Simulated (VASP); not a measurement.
# MnBr2 (P-3m1) in VASP: a series of runs, part 2 of 2

VASP 6.6.1. Earlier steps stand in the parts before.

## 4. Single point, PBEsol, collinear spin, ferromagnetic start

INCAR

```
SYSTEM = MnBr2
PREC = Accurate ; ENCUT = 520
EDIFF = 1E-6 ; ISMEAR = -1
SIGMA = 0.03 ; LREAL = .False.
LASPH = .True. ; NELM = 150
ALGO = Normal ; ISIF = 2
LWAVE = .False. ; LCHARG = .False.
ISPIN = 2 ; MAGMOM = 4 0 0
LORBIT = 11 ; LMAXMIX = 4
GGA = PS ; NBANDS = 24
```

KPOINTS

```
regular mesh
0
Gamma
  8 8 4
  0 0 0
```

POSCAR

```
MnBr2
1.0
    3.8200000000      0.0000000000      0.0000000000
   -1.9100000000      3.3082170425      0.0000000000
    0.0000000000      0.0000000000      6.1900000000
Mn Br
1 2
Direct
    0.0000000000      0.0000000000      0.0000000000
    0.3333333333      0.6666666667      0.2500000000
    0.6666666667      0.3333333333      0.7500000000
```

Run with:

```
$ cat potpaw_PBE.64/Mn_pv/POTCAR potpaw_PBE.64/Br/POTCAR > POTCAR
$ mpirun -np 1 vasp_std > vasp.out
```

It took 42 s on 1 thread of Intel Xeon 6975P-C (Granite Rapids), shared host; peak memory 0.26 GiB.

Results (log left out):

- Free energy: -15.4836 eV
- Pressure: -1.4 GPa
- Largest force: 0.390 eV/Å
- Band gap on the k mesh: 1.34 eV (least direct gap 1.43 eV)
- Net moment: 5.00 μB per cell
- Site moments: Mn +4.42; Br +0.10 μB
- Valence electrons inside the program's atomic spheres: Mn 11.27; Br 4.85

Forces in eV/Å, atoms in the order of the input:
```
Mn   0.000  0.000  0.000
Br   0.000  0.000 -0.390
Br   0.000  0.000  0.390
```

Stress tensor (GPa, compression positive):
```
-1.30  0.00  0.00
 0.00 -1.30  0.00
 0.00  0.00 -1.47
```

Levels at points of the mesh, in eV from the valence-band top:
Spin up:
| k point | band 13 | band 14 | band 15 | band 16 | band 17 | band 18 | band 19 | band 20 |
| --- | --- | --- | --- | --- | --- | --- | --- | --- |
| (0.00, 0.00, 0.00) | -1.46 | -1.32 | -0.14 | -0.14 | 2.66 | 4.49 | 7.73 | 7.73 |
| (0.50, 0.00, 0.00) | -2.10 | -1.92 | -0.41 | -0.08 | 4.09 | 5.17 | 6.49 | 7.67 |
| (0.00, 0.00, 0.50) | -1.58 | -1.58 | 0.00 | 0.00 | 4.19 | 4.50 | 7.52 | 7.52 |
| (0.50, 0.00, 0.50) | -2.10 | -1.94 | -0.33 | -0.27 | 3.70 | 4.87 | 6.70 | 7.50 |
Spin down:
| k point | band 7 | band 8 | band 9 | band 10 | band 11 | band 12 | band 13 | band 14 | band 15 | band 16 |
| --- | --- | --- | --- | --- | --- | --- | --- | --- | --- | --- |
| (0.00, 0.00, 0.00) | -2.31 | -2.31 | -1.30 | -1.30 | -1.18 | 1.73 | 1.73 | 1.84 | 2.68 | 2.68 |
| (0.50, 0.00, 0.00) | -3.81 | -3.03 | -2.54 | -2.47 | -2.24 | 1.34 | 2.20 | 2.27 | 2.88 | 2.90 |
| (0.00, 0.00, 0.50) | -2.74 | -2.23 | -2.23 | -1.43 | -1.43 | 1.72 | 1.72 | 1.85 | 2.80 | 2.80 |
| (0.50, 0.00, 0.50) | -4.33 | -2.47 | -2.46 | -2.23 | -2.18 | 1.36 | 2.19 | 2.27 | 2.75 | 2.97 |

Caveat: the PAW data sets were made with another functional, which shifts forces and pressure a little; this functional lacks dispersion, which binds the layers, so the pressure and a relaxed spacing across them are unreliable. A k mesh can miss the band edges.

## 5. Single point, PBEsol, collinear spin, ferromagnetic start

INCAR

```
PREC = Accurate
ENCUT = 520
EDIFF = 1E-6
ISMEAR = -1
SIGMA = 0.03
LREAL = F
LASPH = T
NELM = 150
ALGO = Normal
ISIF = 2
LWAVE = F
LCHARG = F
ISPIN = 2
MAGMOM = 1 0 0
LORBIT = 11
NUPDOWN = 1.0
LMAXMIX = 4
GGA = PS
NBANDS = 24
```

KPOINTS

```
Automatic mesh
0
Gamma
  8 8 4
```

POSCAR is that of step 4.

Run with:

```
$ cat potpaw_PBE.64/Mn_pv/POTCAR potpaw_PBE.64/Br/POTCAR > POTCAR
$ mpirun -np 1 vasp_std > vasp.out
```

Run time: 65 s. Hardware: 1 thread of Intel Xeon 6975P-C (Granite Rapids), shared host; peak memory 0.27 GiB.

It converged, with:

| Property | Result |
| --- | --- |
| Free energy | -13.3173 eV |
| Pressure | -7.7 GPa |
| Largest force | 1.265 eV/Å |
| Net moment | 1.00 μB per cell |
| Site moments | Mn +1.03; Br -0.05 μB |
| Valence electrons inside the program's atomic spheres | Mn 11.36; Br 4.80 |

Forces on the atoms (eV/Å):
```
Mn   0.000  0.000  0.000
Br   0.000  0.000 -1.265
Br   0.000  0.000  1.265
```

Stress tensor (GPa, compression positive):
```
-7.82  0.00  0.00
 0.00 -7.82  0.00
 0.00  0.00 -7.50
```

Caveat: the cell stands under tension; the PAW data sets were made with another functional, which shifts forces and pressure a little; this functional lacks dispersion, which binds the layers, so the pressure and a relaxed spacing across them are unreliable; the total moment is fixed, so each spin has its own Fermi level.

## 6. Single point, PBEsol, collinear spin, ferromagnetic start

INCAR

```
SYSTEM = MnBr2
PREC = Accurate ; ENCUT = 520
EDIFF = 1E-7 ; ISMEAR = -1
SIGMA = 0.03 ; LREAL = .FALSE.
LASPH = .TRUE. ; NELM = 150
ALGO = Normal ; ISIF = 2
LWAVE = .FALSE. ; LCHARG = .FALSE.
ISPIN = 2 ; MAGMOM = 2 0 0
LORBIT = 11 ; NUPDOWN = 2.0
LMAXMIX = 4 ; GGA = PS
NBANDS = 24
```

KPOINTS

```
regular mesh
0
G
  8 8 4
  0 0 0
```

POSCAR is that of step 5.

Potentials or basis: VASP PAW PBE potentials, release 64 (Mn_pv, Br).

Run with:

```
$ cat potpaw_PBE.64/Mn_pv/POTCAR potpaw_PBE.64/Br/POTCAR > POTCAR
$ mpirun -np 1 vasp_std > vasp.out
```

OUTCAR:

```text
SYSTEM = MnBr2
   PREC = Accurate
   ENCUT = 520
   EDIFF = 1E-7
   ISMEAR = -1
   LREAL = .FALSE.
   LASPH = .TRUE.
   NELM = 150
   ISIF = 2
   ISPIN = 2
   LORBIT = 11
   NUPDOWN = 2.0
   GGA = PS

 ion  position               nearest neighbor table
   1  0.000  0.000  0.000-   2 2.69   3 2.69   3 2.69   2 2.69   3 2.69   2 2.69
   2  0.333  0.667  0.250-   1 2.69   1 2.69   1 2.69
   3  0.667  0.333  0.750-   1 2.69   1 2.69   1 2.69

  LATTYP: Found a hexagonal cell.
 ALAT       =     3.8200000000
 C/A-ratio  =     1.6204188482

  Lattice vectors:

 A1 = (   3.8200000000,   0.0000000000,   0.0000000000)
 A2 = (  -1.9100000000,   3.3082170425,   0.0000000000)
 A3 = (   0.0000000000,   0.0000000000,   6.1900000000)

Analysis of symmetry for initial positions (statically):
=====================================================================
 Subroutine PRICEL returns:
 Original cell was already a primitive cell.

[... 1492 lines left out ...]

 [... further k-points ...]

------------------------ aborting loop because EDIFF is reached ----------------------------------------

  FORCE on cell =-STRESS in cart. coord.  units (eV):
  Direction    XX          YY          ZZ          XY          YZ          ZX
  --------------------------------------------------------------------------------------
  -------------------------------------------------------------------------------------
  Total       -4.3195836     -4.3195836     -4.0550939      0.0000000      0.0000000     -0.0000000
  in kB      -88.4717171    -88.4717171    -83.0545617      0.0000000      0.0000000     -0.0000000
  external PRESSURE =     -86.6659986 kB  Pullay stress =       0.0000000 kB

 VOLUME and BASIS-vectors are now :
 -----------------------------------------------------------------------------
  energy-cutoff  :      520.00
  volume of cell :       78.23
      direct lattice vectors                 reciprocal lattice vectors
     3.820000000  0.000000000  0.000000000     0.261780105  0.151138814  0.000000000
    -1.910000000  3.308217042  0.000000000     0.000000000  0.302277628  0.000000000
     0.000000000  0.000000000  6.190000000     0.000000000  0.000000000  0.161550889

 POSITION                                       TOTAL-FORCE (eV/Angst)
 -----------------------------------------------------------------------------------
      0.00000      0.00000      0.00000        -0.000000      0.000000     -0.000000
     -0.00000      2.20548      1.54750        -0.000000      0.000000     -1.353035
      1.91000      1.10274      4.64250         0.000000      0.000000      1.353035
 -----------------------------------------------------------------------------------
    total drift:                               -0.000000     -0.000000     -0.000000

  FREE ENERGIE OF THE ION-ELECTRON SYSTEM (eV)
  ---------------------------------------------------
  free  energy   TOTEN  =       -13.5059645882 eV

  energy  without entropy=      -13.4872266771  energy(sigma->0) =      -13.49659563

 total charge

# of ion       s       p       d       tot
------------------------------------------
    1        0.187   6.131   5.050  11.367
    2        1.608   3.156   0.024   4.788
    3        1.608   3.156   0.024   4.788
--------------------------------------------------
tot          3.404  12.442   5.097  20.943

 magnetization (x)

# of ion       s       p       d       tot
------------------------------------------
    1        0.016   0.012   1.974   2.002
    2        0.000  -0.051   0.001  -0.050
    3        0.000  -0.051   0.001  -0.050
--------------------------------------------------
tot          0.017  -0.090   1.976   1.903
```

OSZICAR:

```text
N       E                     dE             d eps       ncg     rms          rms(c)
DAV:   1     0.208419298296E+03    0.20842E+03   -0.13652E+04  3608   0.103E+03
DAV:   2     0.430438419980E+00   -0.20799E+03   -0.19741E+03  3712   0.274E+02
DAV:   3    -0.142808118615E+02   -0.14711E+02   -0.14560E+02  4184   0.765E+01
DAV:   4    -0.144707034754E+02   -0.18989E+00   -0.18982E+00  3624   0.951E+00
DAV:   5    -0.144728727987E+02   -0.21693E-02   -0.21693E-02  4328   0.108E+00    0.102E+01
DAV:   6    -0.145956571681E+02   -0.12278E+00   -0.19534E+01  3864   0.291E+01    0.123E+01
DAV:   7    -0.134855347553E+02    0.11101E+01   -0.93389E+00  3848   0.251E+01    0.385E+00
DAV:   8    -0.134795984285E+02    0.59363E-02   -0.47194E-01  3824   0.330E+00    0.212E+00
DAV:   9    -0.134990540481E+02   -0.19456E-01   -0.19943E-01  3920   0.166E+00    0.108E+00
DAV:  10    -0.135027825701E+02   -0.37285E-02   -0.51223E-02  3560   0.989E-01    0.629E-01
DAV:  11    -0.135048387181E+02   -0.20561E-02   -0.82834E-03  3424   0.464E-01    0.371E-01
DAV:  12    -0.135057375262E+02   -0.89881E-03   -0.36817E-03  3704   0.256E-01    0.178E-01
DAV:  13    -0.135059389298E+02   -0.20140E-03   -0.74175E-04  3712   0.141E-01    0.784E-02
DAV:  14    -0.135059545150E+02   -0.15585E-04   -0.27209E-04  3632   0.874E-02    0.315E-02
DAV:  15    -0.135059645249E+02   -0.10010E-04   -0.38401E-05  4184   0.309E-02    0.142E-02
DAV:  16    -0.135059640432E+02    0.48171E-06   -0.75296E-06  3792   0.127E-02    0.344E-03
DAV:  17    -0.135059645106E+02   -0.46739E-06   -0.29698E-07  3592   0.455E-03    0.185E-03
DAV:  18    -0.135059645882E+02   -0.77615E-07   -0.66497E-08  2792   0.170E-03
   1 F= -.13505965E+02 E0= -.13496596E+02  d E =-.187379E-01  mag=     2.0000
```

Run time: 51 s. Hardware: 1 thread of Intel Xeon 6975P-C (Granite Rapids), shared host; peak memory 0.27 GiB.

Results:

```yaml
Free_energy: -13.5060 eV
Pressure: -8.7 GPa
Largest_force: 1.353 eV/Å
Net_moment: 2.00 μB per cell
Site_moments: Mn +2.00; Br -0.05 μB
Valence_electrons_inside_the_program's_atomic_spheres: Mn 11.37; Br 4.79
```

Forces in eV/Å, atoms in the order of the input:
```
Mn   0.000  0.000  0.000
Br   0.000  0.000 -1.353
Br   0.000  0.000  1.353
```

Caveat: the cell stands under tension; the PAW data sets were made with another functional, which shifts forces and pressure a little; this functional lacks dispersion, which binds the layers, so the pressure and a relaxed spacing across them are unreliable; the total moment is fixed, so each spin has its own Fermi level.

## 7. Overview

```tsv
spin	fixed moment (μB)	pressure (GPa)	moment (μB)	largest force (eV/Å)
collinear, ferromagnetic start	6.5	6.7	6.50	1.01
collinear, zero start	0.0	-11.4	0.00	1.77
collinear, ferromagnetic start	-	-1.4	5.00	0.39
collinear, ferromagnetic start	1.0	-7.7	1.00	1.26
collinear, ferromagnetic start	2.0	-8.7	2.00	1.35
```

Alike in all rows: task single point; level PBEsol; potentials or basis VASP PAW PBE potentials, release 64 (Mn_pv, Br); cell as given; k mesh 8 × 8 × 4; cutoff (eV) 520; smearing fermi-dirac 0.03 eV.

Caveats: the PAW data sets were made with another functional, which shifts forces and pressure a little; this functional lacks dispersion, which binds the layers, so the pressure and a relaxed spacing across them are unreliable; the total moment is fixed, so each spin has its own Fermi level (at least some runs); the cell stands under tension (at least some runs); the cell stands under pressure (at least some runs).

Absolute energies hang on the potentials; compare differences alone.
